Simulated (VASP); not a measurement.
# TlCl: band edges, masses and strain, part 7 of 8

Aim: the gap of TlCl, the masses at its band edges and their response to strain. The start is a computed cell from the Materials Project.

VASP 6.6.1, plane waves and PAW; the level of theory is named at each step.

So far, least gap on mesh and path (eV): step 3 (bands on a dense mesh, LDA) 2.14; step 5 (bands with spin-orbit coupling, LDA, spin-orbit coupling) 1.99; step 8 (bands on the mesh of the strain series, LDA) 2.14; step 10 (bands of the strained cell, strain hydrostatic -0.5 %, LDA) 2.09; step 12 (bands of the strained cell, strain hydrostatic 0.5 %, LDA) 2.19.

**13. Strained cell, atoms relaxed, strain along x -0.5 %**

Level of this step: LDA; plane waves and PAW (Tl_d, Cl) (VASP).

Contents of INCAR:

```
SYSTEM = TlCl
PREC = Accurate
ENCUT = 400
EDIFF = 1E-06
NELM = 100
ISMEAR = 0
SIGMA = 0.02
LREAL = .FALSE.
ALGO = Normal
GGA = CA
NBANDS = 16
LORBIT = 11
LWAVE = .FALSE.
LCHARG = .FALSE.
KPAR = 4
IBRION = 2
NSW = 30
ISIF = 2
EDIFFG = -0.003
```

Contents of POSCAR:

```
TlCl
1.0
    0.0000000000      3.2195510000      3.2195510000
    3.2034532450      0.0000000000      3.2195510000
    3.2034532450      3.2195510000      0.0000000000
Tl Cl
1 1
Direct
    0.0000000000      0.0000000000      0.0000000000
    0.5000000000      0.5000000000      0.5000000000
```

Contents of KPOINTS:

```
Automatic mesh
0
Gamma
8 8 8
0 0 0
```

PAW data sets: Tl_d and Cl (LDA family, release 64).

Command:

```
$ mpirun -np 4 vasp_std
```

The program printed:

```text
[... set-up lines as in an earlier step ...]
 entering main loop
       N       E                     dE             d eps       ncg     rms          rms(c)
DAV:   1     0.804766763979E+02    0.80477E+02   -0.86476E+03  2024   0.873E+02
DAV:   2    -0.392889129425E+01   -0.84406E+02   -0.82245E+02  2328   0.200E+02
DAV:   3    -0.722008370538E+01   -0.32912E+01   -0.32860E+01  2368   0.363E+01
DAV:   4    -0.724337320258E+01   -0.23289E-01   -0.23288E-01  2608   0.356E+00
[...]
DAV:  11    -0.689927715972E+01    0.22686E-04   -0.15520E-04  2304   0.564E-02    0.113E-02
DAV:  12    -0.689927735155E+01   -0.19183E-06   -0.10011E-05  2344   0.182E-02    0.982E-03
DAV:  13    -0.689927727598E+01    0.75570E-07   -0.15458E-06  2160   0.701E-03
   1 F= -.68992773E+01 E0= -.68992773E+01  d E =-.689928E+01
[...]
reached required accuracy - stopping structural energy minimisation
```

It took 11 s on 4 MPI ranks of Intel Xeon 6975P-C (Granite Rapids), shared host; peak memory 0.64 GiB.

Parts of OUTCAR (step 13):

```text
  Total       -0.9917969     -1.0492963     -1.0492963      0.0000000      0.0000000     -0.0000000
  in kB      -23.9273337    -25.3145221    -25.3145221      0.0000000      0.0000000     -0.0000000
  external PRESSURE =     -24.8521260 kB  Pullay stress =       0.0000000 kB

 POSITION                                       TOTAL-FORCE (eV/Angst)
 -----------------------------------------------------------------------------------
      0.00000      0.00000      0.00000         0.000000     -0.000000      0.000000
      3.20345      3.21955      3.21955         0.000000      0.000000     -0.000000
 -----------------------------------------------------------------------------------
    total drift:                                0.000000      0.000000      0.000000

  FREE ENERGIE OF THE ION-ELECTRON SYSTEM (eV)
  ---------------------------------------------------
  free  energy   TOTEN  =        -6.8992772760 eV

  energy  without entropy=       -6.8992772760  energy(sigma->0) =       -6.89927728

[... 1 part as in an earlier step ...]

[... 3 further parts left out ...]
[key lines of the parts left out:]
E-fermi :   1.5157
```

The run keeps the 16 symmetry operations of its start, so it cannot find a distortion of lower symmetry.

The forces vanish from the start, and no atom moves.

**14. Bands of the strained cell, strain along x -0.5 %**

INCAR: that of step 13 with these lines changed.

```diff
@@ -10,3 +10,3 @@
 GGA = CA
-NBANDS = 16
+NBANDS = 22
 LORBIT = 11
@@ -15,5 +15,2 @@
 KPAR = 4
-IBRION = 2
-NSW = 30
 ISIF = 2
-EDIFFG = -0.003
```

POSCAR is that of step 13.

KPOINTS is that of step 13.

Contents of KPOINTS_OPT:

```
Line mode
16
Line-mode
Reciprocal
  0.00000000   0.00000000   0.00000000 GAMMA
  0.50000000   0.00000000   0.50000000 X

  0.50000000   0.00000000   0.50000000 X
  0.75251888   0.25251888   0.50000000 Y

  0.75251888   0.25251888   0.50000000 Y
  0.75251888   0.37625944   0.37625944 S

  0.75251888   0.37625944   0.37625944 S
  0.00000000   0.00000000   0.00000000 GAMMA

  0.00000000   0.00000000   0.00000000 GAMMA
  0.00000000  -0.50000000  -0.50000000 Z

  0.00000000  -0.50000000  -0.50000000 Z
  0.24748112  -0.37625944  -0.37625944 S1

  0.24748112  -0.37625944  -0.37625944 S1
  0.50000000   0.00000000   0.00000000 N

  0.50000000   0.00000000   0.00000000 N
  0.50000000  -0.25000000   0.25000000 P

  0.50000000  -0.25000000   0.25000000 P
  0.24748112  -0.50000000  -0.25251888 Y1

  0.24748112  -0.50000000  -0.25251888 Y1
  0.00000000  -0.50000000  -0.50000000 Z

  0.50000000   0.00000000   0.50000000 X
  0.50000000  -0.25000000   0.25000000 P
```

Command:

```
$ mpirun -np 4 vasp_std
```

The program printed:

```text
[... set-up lines as in an earlier step ...]
 entering main loop
       N       E                     dE             d eps       ncg     rms          rms(c)
DAV:   1     0.871217310702E+02    0.87122E+02   -0.81310E+03  2692   0.631E+02
DAV:   2    -0.353411758161E+01   -0.90656E+02   -0.87364E+02  3132   0.175E+02
DAV:   3    -0.721438965176E+01   -0.36803E+01   -0.36637E+01  3234   0.299E+01
DAV:   4    -0.724331670022E+01   -0.28927E-01   -0.28924E-01  3022   0.314E+00
[...]
DAV:  10    -0.689927878810E+01    0.56360E-04   -0.53207E-04  3062   0.917E-02    0.139E-02
DAV:  11    -0.689927762417E+01    0.11639E-05   -0.42614E-05  3302   0.250E-02    0.257E-02
DAV:  12    -0.689927750959E+01    0.11458E-06   -0.29038E-06  3010   0.754E-03
   1 F= -.68992775E+01 E0= -.68992775E+01  d E =-.676504E-27
 Start KPOINTS_OPT (optional k-point list driver)
k-point batch [1-59\176]
       N       E                     dE             ncg
DAV:   1    -0.163289342381E+04   -0.28754E+05     2724
DAV:   2    -0.675783766304E+04   -0.51249E+04     3120
DAV:   3    -0.695218557073E+04   -0.19435E+03     3244
DAV:   4    -0.695372894619E+04   -0.15434E+01     2970
DAV:   5    -0.695375273859E+04   -0.23792E-01     3418
DAV:   6    -0.695375321916E+04   -0.48057E-03     3034
DAV:   7    -0.695375323142E+04   -0.12263E-04     3454
DAV:   8    -0.695375323170E+04   -0.28183E-06     2060
[...]
k-point batch [119-176\176]
       N       E                     dE             ncg
DAV:   1    -0.135265091961E+04   -0.34903E+05     2744
DAV:   2    -0.619514001751E+04   -0.48425E+04     3100
DAV:   3    -0.636755071253E+04   -0.17241E+03     3290
DAV:   4    -0.636887642959E+04   -0.13257E+01     2904
DAV:   5    -0.636889664938E+04   -0.20220E-01     3424
DAV:   6    -0.636889705024E+04   -0.40086E-03     3022
DAV:   7    -0.636889706043E+04   -0.10189E-04     3494
DAV:   8    -0.636889706067E+04   -0.24815E-06     2066
```

It took 30 s on 4 MPI ranks; peak memory 0.83 GiB.

Parts of OUTCAR (step 14):

```text
  Total       -0.9928192     -1.0503610     -1.0503610      0.0000000      0.0000000     -0.0000000
  in kB      -23.9519979    -25.3402074    -25.3402074      0.0000000      0.0000000     -0.0000000
  external PRESSURE =     -24.8774709 kB  Pullay stress =       0.0000000 kB

 POSITION                                       TOTAL-FORCE (eV/Angst)
 -----------------------------------------------------------------------------------
      0.00000      0.00000      0.00000         0.000000      0.000000     -0.000000
      3.20345      3.21955      3.21955         0.000000     -0.000000      0.000000
 -----------------------------------------------------------------------------------
    total drift:                                0.000000      0.000000      0.000000

  FREE ENERGIE OF THE ION-ELECTRON SYSTEM (eV)
  ---------------------------------------------------
  free  energy   TOTEN  =        -6.8992775096 eV

  energy  without entropy=       -6.8992775096  energy(sigma->0) =       -6.89927751

[... 1 part as in an earlier step ...]

[... 2 further parts left out ...]
[key lines of the parts left out:]
E-fermi :   1.5377
```

The run ends at a pressure of -2.49 GPa.

**15. Strained cell, atoms relaxed, strain along x 0.5 %**

INCAR: that of step 14 with these lines changed.

```diff
@@ -10,3 +10,3 @@
 GGA = CA
-NBANDS = 22
+NBANDS = 16
 LORBIT = 11
@@ -15,2 +15,5 @@
 KPAR = 4
+IBRION = 2
+NSW = 30
 ISIF = 2
+EDIFFG = -0.003
```

Contents of POSCAR:

```
TlCl
1.0
    0.0000000000      3.2195510000      3.2195510000
    3.2356487550      0.0000000000      3.2195510000
    3.2356487550      3.2195510000      0.0000000000
Tl Cl
1 1
Direct
    0.0000000000      0.0000000000      0.0000000000
    0.5000000000      0.5000000000      0.5000000000
```

KPOINTS is that of step 14.

Command:

```
$ mpirun -np 4 vasp_std
```

The program printed:

```text
[... set-up lines as in an earlier step ...]
 entering main loop
       N       E                     dE             d eps       ncg     rms          rms(c)
DAV:   1     0.823047129749E+02    0.82305E+02   -0.86477E+03  2024   0.870E+02
DAV:   2    -0.385379270043E+01   -0.86159E+02   -0.83571E+02  2392   0.203E+02
DAV:   3    -0.721697649557E+01   -0.33632E+01   -0.33583E+01  2296   0.367E+01
DAV:   4    -0.724070775315E+01   -0.23731E-01   -0.23729E-01  2632   0.365E+00
[...]
DAV:  10    -0.688896648236E+01   -0.11464E-03   -0.29406E-04  2336   0.891E-02    0.237E-02
DAV:  11    -0.688894666752E+01    0.19815E-04   -0.14221E-04  2320   0.535E-02    0.112E-02
DAV:  12    -0.688894682614E+01   -0.15862E-06   -0.92493E-06  2408   0.175E-02
   1 F= -.68889468E+01 E0= -.68889468E+01  d E =-.688895E+01
[...]
reached required accuracy - stopping structural energy minimisation
```

Wall time 10 s (4 MPI ranks); peak memory 0.65 GiB.

From OUTCAR (step 15):

```text
  Total       -1.1432414     -1.0913270     -1.0913270      0.0000000      0.0000000     -0.0000000
  in kB      -27.3065315    -26.0665461    -26.0665461      0.0000000      0.0000000     -0.0000000
  external PRESSURE =     -26.4798746 kB  Pullay stress =       0.0000000 kB

 POSITION                                       TOTAL-FORCE (eV/Angst)
 -----------------------------------------------------------------------------------
      0.00000      0.00000      0.00000         0.000000      0.000000     -0.000000
      3.23565      3.21955      3.21955         0.000000     -0.000000      0.000000
 -----------------------------------------------------------------------------------
    total drift:                                0.000000      0.000000      0.000000

  FREE ENERGIE OF THE ION-ELECTRON SYSTEM (eV)
  ---------------------------------------------------
  free  energy   TOTEN  =        -6.8889468261 eV

  energy  without entropy=       -6.8889468261  energy(sigma->0) =       -6.88894683

[... 2 parts as in an earlier step ...]

[... 2 further parts left out ...]
[key lines of the parts left out:]
E-fermi :   1.3991
```

The forces vanish from the start, and no atom moves.

**16. Bands of the strained cell, strain along x 0.5 %**

INCAR: that of step 15 with these lines changed.

```diff
@@ -10,3 +10,3 @@
 GGA = CA
-NBANDS = 16
+NBANDS = 22
 LORBIT = 11
@@ -15,5 +15,2 @@
 KPAR = 4
-IBRION = 2
-NSW = 30
 ISIF = 2
-EDIFFG = -0.003
```

POSCAR is that of step 15.

KPOINTS is that of step 15.

Contents of KPOINTS_OPT:

```
Line mode
16
Line-mode
Reciprocal
  0.00000000   0.00000000   0.00000000 GAMMA
 -0.50000000  -0.50000000   0.00000000 X

 -0.50000000  -0.50000000   0.00000000 X
 -0.74751863  -0.50000000  -0.24751863 Y

 -0.74751863  -0.50000000  -0.24751863 Y
 -0.74751863  -0.37375931  -0.37375931 S

 -0.74751863  -0.37375931  -0.37375931 S
  0.00000000   0.00000000   0.00000000 GAMMA

  0.00000000   0.00000000   0.00000000 GAMMA
  0.00000000   0.50000000   0.50000000 Z

  0.00000000   0.50000000   0.50000000 Z
 -0.25248137   0.37375931   0.37375931 S1

 -0.25248137   0.37375931   0.37375931 S1
 -0.50000000   0.00000000   0.00000000 N

 -0.50000000   0.00000000   0.00000000 N
 -0.50000000  -0.25000000   0.25000000 P

 -0.50000000  -0.25000000   0.25000000 P
 -0.25248137   0.24751863   0.50000000 Y1

 -0.25248137   0.24751863   0.50000000 Y1
  0.00000000   0.50000000   0.50000000 Z

 -0.50000000  -0.50000000   0.00000000 X
 -0.50000000  -0.25000000   0.25000000 P
```

Command:

```
$ mpirun -np 4 vasp_std
```

The program printed:

```text
[... set-up lines as in an earlier step ...]
 entering main loop
       N       E                     dE             d eps       ncg     rms          rms(c)
DAV:   1     0.853805536023E+02    0.85381E+02   -0.81822E+03  2756   0.627E+02
DAV:   2    -0.360248550686E+01   -0.88983E+02   -0.86116E+02  3100   0.173E+02
DAV:   3    -0.721260091573E+01   -0.36101E+01   -0.35956E+01  3212   0.295E+01
DAV:   4    -0.724066089525E+01   -0.28060E-01   -0.28057E-01  3028   0.308E+00
[...]
DAV:  10    -0.688894743563E+01    0.70626E-04   -0.60504E-04  3072   0.970E-02    0.142E-02
DAV:  11    -0.688894717229E+01    0.26334E-06   -0.39322E-05  3268   0.242E-02    0.268E-02
DAV:  12    -0.688894699079E+01    0.18150E-06   -0.27160E-06  3008   0.729E-03
   1 F= -.68889470E+01 E0= -.68889470E+01  d E =-.658189E-35
 Start KPOINTS_OPT (optional k-point list driver)
k-point batch [1-59\176]
       N       E                     dE             ncg
DAV:   1    -0.167806286605E+04   -0.28743E+05     2764
DAV:   2    -0.683973319247E+04   -0.51617E+04     3156
DAV:   3    -0.703315615194E+04   -0.19342E+03     3246
DAV:   4    -0.703469137149E+04   -0.15352E+01     2962
DAV:   5    -0.703471470273E+04   -0.23331E-01     3380
DAV:   6    -0.703471517258E+04   -0.46985E-03     3040
DAV:   7    -0.703471518450E+04   -0.11922E-04     3432
DAV:   8    -0.703471518477E+04   -0.27038E-06     2176
[...]
k-point batch [119-176\176]
       N       E                     dE             ncg
DAV:   1    -0.129796299473E+04   -0.34427E+05     2712
DAV:   2    -0.619094985749E+04   -0.48930E+04     3116
DAV:   3    -0.636560917000E+04   -0.17466E+03     3242
DAV:   4    -0.636696922947E+04   -0.13601E+01     2924
DAV:   5    -0.636698995163E+04   -0.20722E-01     3354
DAV:   6    -0.636699036673E+04   -0.41510E-03     3020
DAV:   7    -0.636699037690E+04   -0.10171E-04     3426
DAV:   8    -0.636699037714E+04   -0.24455E-06     2116
```

It took 31 s on 4 MPI ranks; peak memory 0.86 GiB; 2 min of CPU time.

From OUTCAR (step 16):

```text
  Total       -1.1429520     -1.0909779     -1.0909779      0.0000000      0.0000000     -0.0000000
  in kB      -27.2996186    -26.0582073    -26.0582073      0.0000000      0.0000000     -0.0000000
  external PRESSURE =     -26.4720110 kB  Pullay stress =       0.0000000 kB

 POSITION                                       TOTAL-FORCE (eV/Angst)
 -----------------------------------------------------------------------------------
      0.00000      0.00000      0.00000         0.000000      0.000000      0.000000
      3.23565      3.21955      3.21955         0.000000      0.000000      0.000000
 -----------------------------------------------------------------------------------
    total drift:                                0.000000      0.000000      0.000000

  FREE ENERGIE OF THE ION-ELECTRON SYSTEM (eV)
  ---------------------------------------------------
  free  energy   TOTEN  =        -6.8889469908 eV

  energy  without entropy=       -6.8889469908  energy(sigma->0) =       -6.88894699

[... 2 parts as in an earlier step ...]

[... 1 further part left out ...]
[key lines of the parts left out:]
E-fermi :   1.4560
```

The run ends at a pressure of -2.65 GPa.

**17. Deformation of the gap**

This step: gap under strain, LDA; plane waves and PAW (VASP 6.6.1).

The slopes are differences of the gaps above.

Derived from the runs above.

Linear strain along the axis, or along all three; slopes differ where strain splits an edge or moves it to another point. Gap under strain:

| strain | gap at -0.5 % (eV) | gap unstrained (eV) | gap at +0.5 % (eV) | slope under compression (eV per unit strain) | slope under tension (eV per unit strain) |
| --- | --- | --- | --- | --- | --- |
| hydrostatic | 2.091 | 2.143 | 2.193 | 10.4 | 9.96 |
| along x | 2.126 | 2.143 | 2.16 | 3.48 | 3.3 |

**18. Orbitals for bands with HSE06**

This step: PBE; plane waves and PAW (Tl_d, Cl) (VASP 6.6.1).

The hybrid starts from PBE orbitals, which saves many expensive cycles.

Contents of INCAR:

```
SYSTEM = TlCl
PREC = Accurate
ENCUT = 400
EDIFF = 1E-05
NELM = 100
ISMEAR = 0
SIGMA = 0.02
LREAL = .FALSE.
ALGO = Normal
GGA = PE
NBANDS = 16
LORBIT = 11
LWAVE = .TRUE.
LCHARG = .FALSE.
KPAR = 4
```

Contents of POSCAR:

```
TlCl
1.0
    0.0000000000      3.2195510000      3.2195510000
    3.2195510000      0.0000000000      3.2195510000
    3.2195510000      3.2195510000      0.0000000000
Tl Cl
1 1
Direct
    0.0000000000      0.0000000000      0.0000000000
    0.5000000000      0.5000000000      0.5000000000
```

Contents of KPOINTS:

```
Automatic mesh
0
Gamma
4 4 4
0 0 0
```

Command:

```
$ mpirun -np 4 vasp_std
```

The program printed:

```text
[banner, memory and clock lines left out]
running    4 mpi-ranks, on    1 nodes
 distrk:  each k-point on    1 cores,    4 groups
 distr:  one band on    1 cores,    1 groups

 POSCAR found type information on POSCAR TlCl
 POSCAR found :  2 types and       2 ions
|                                                                             |
|               ----> ADVICE to this user running VASP <----                  |
|                                                                             |
|     You enforced a specific xc type in the INCAR file but a different       |
|     [... a line on the potential file left out ...]
|     I HOPE YOU KNOW WHAT YOU ARE DOING!                                     |
|                                                                             |

 LDA part: xc-table for (Slater+PW92), standard interpolation
 POSCAR, INCAR and KPOINTS ok, starting setup
 FFT: planning ... GRIDC
 FFT: planning ... GRID_SOFT
 FFT: planning ... GRID
 WAVECAR not read
 entering main loop
       N       E                     dE             d eps       ncg     rms          rms(c)
DAV:   1     0.817206730534E+02    0.81721E+02   -0.87240E+03   288   0.865E+02
DAV:   2    -0.354353770451E+01   -0.85264E+02   -0.83696E+02   320   0.210E+02
DAV:   3    -0.650039590359E+01   -0.29569E+01   -0.29522E+01   312   0.353E+01
DAV:   4    -0.651953136638E+01   -0.19135E-01   -0.19135E-01   360   0.337E+00
DAV:   5    -0.651983015612E+01   -0.29879E-03   -0.29879E-03   320   0.382E-01    0.390E+00
DAV:   6    -0.611504235484E+01    0.40479E+00   -0.84684E-01   288   0.416E+00    0.281E+00
DAV:   7    -0.609313174101E+01    0.21911E-01   -0.19191E-01   312   0.203E+00    0.155E+00
DAV:   8    -0.609735774533E+01   -0.42260E-02   -0.26856E-02   280   0.105E+00    0.237E-01
DAV:   9    -0.609722530096E+01    0.13244E-03   -0.11594E-02   320   0.471E-01    0.106E-01
DAV:  10    -0.609727898962E+01   -0.53689E-04   -0.35446E-03   320   0.275E-01    0.435E-02
DAV:  11    -0.609726071360E+01    0.18276E-04   -0.56770E-04   328   0.117E-01    0.116E-02
DAV:  12    -0.609726704954E+01   -0.63359E-05   -0.41926E-05   320   0.353E-02
   1 F= -.60972670E+01 E0= -.60972670E+01  d E =-.200581E-24
 writing wavefunctions
```

Wall time 3.4 s (4 MPI ranks); peak memory 0.61 GiB.

Parts of OUTCAR (step 18):

```text
   k-points           NKPTS =      8   k-points in BZ     NKDIM =      8   number of bands    NBANDS=     16

   NELECT =      20.0000    total number of electrons

 E-fermi :   1.7803

 k-point     1 :       0.0000    0.0000    0.0000
  band No.  band energies     occupation
    ...
      6      -8.1715      2.00000
      7      -2.3576      2.00000
      8      -0.1909      2.00000
      9      -0.1909      2.00000
     10      -0.1909      2.00000
     11       8.5524      0.00000
     12       8.5524      0.00000
     13       8.5524      0.00000
     14      10.5975      0.00000
     15      10.5975      0.00000
    ...

  Total        0.3058885      0.3058885      0.3058885     -0.0000000     -0.0000000     -0.0000000
  in kB        7.3427343      7.3427343      7.3427343     -0.0000000     -0.0000000     -0.0000000
  external PRESSURE =       7.3427343 kB  Pullay stress =       0.0000000 kB

  FREE ENERGIE OF THE ION-ELECTRON SYSTEM (eV)
  ---------------------------------------------------
  free  energy   TOTEN  =        -6.0972670495 eV

  energy  without entropy=       -6.0972670495  energy(sigma->0) =       -6.09726705

[... 7 parts as in an earlier step ...]

[... 10 further parts left out ...]
```

The PAW data sets were made with LDA, a small mismatch for this functional.

A gap read on the k-mesh alone can miss the band edges.

This step gave:

| Item | Value |
| --- | --- |
| bands | 16 |
| irreducible k points | 8 |
| symmetry operations | 48 |
| free energy (TOTEN) | -6.097 eV |
| Fermi energy | 1.780 eV |
| pressure | 0.7343 GPa |
| gap on the k-mesh | 2.426 eV |
| least direct gap on the k-mesh | 2.426 eV |

At this level the gap is 2.43 eV on the k-mesh of the self-consistent run, which can miss the band edges.

[end of part 7 of 8]

[Lines on the potential files, build, host, timing and source positions are cut from VASP's logs without a mark.]

[Logs are printed without paths, hosts, clocks, repeated set-up lines and the standing remarks that a program may print on its own settings, such as how far it seeks lower states.]

[Hosts, paths, dates, database ids (printed as entryN), source tags and the programs' standing remarks are cut or masked in the printed files.]

[In band tables of VASP the shares of atoms and orbitals are scaled to a sum of 1 inside the atoms' spheres.]
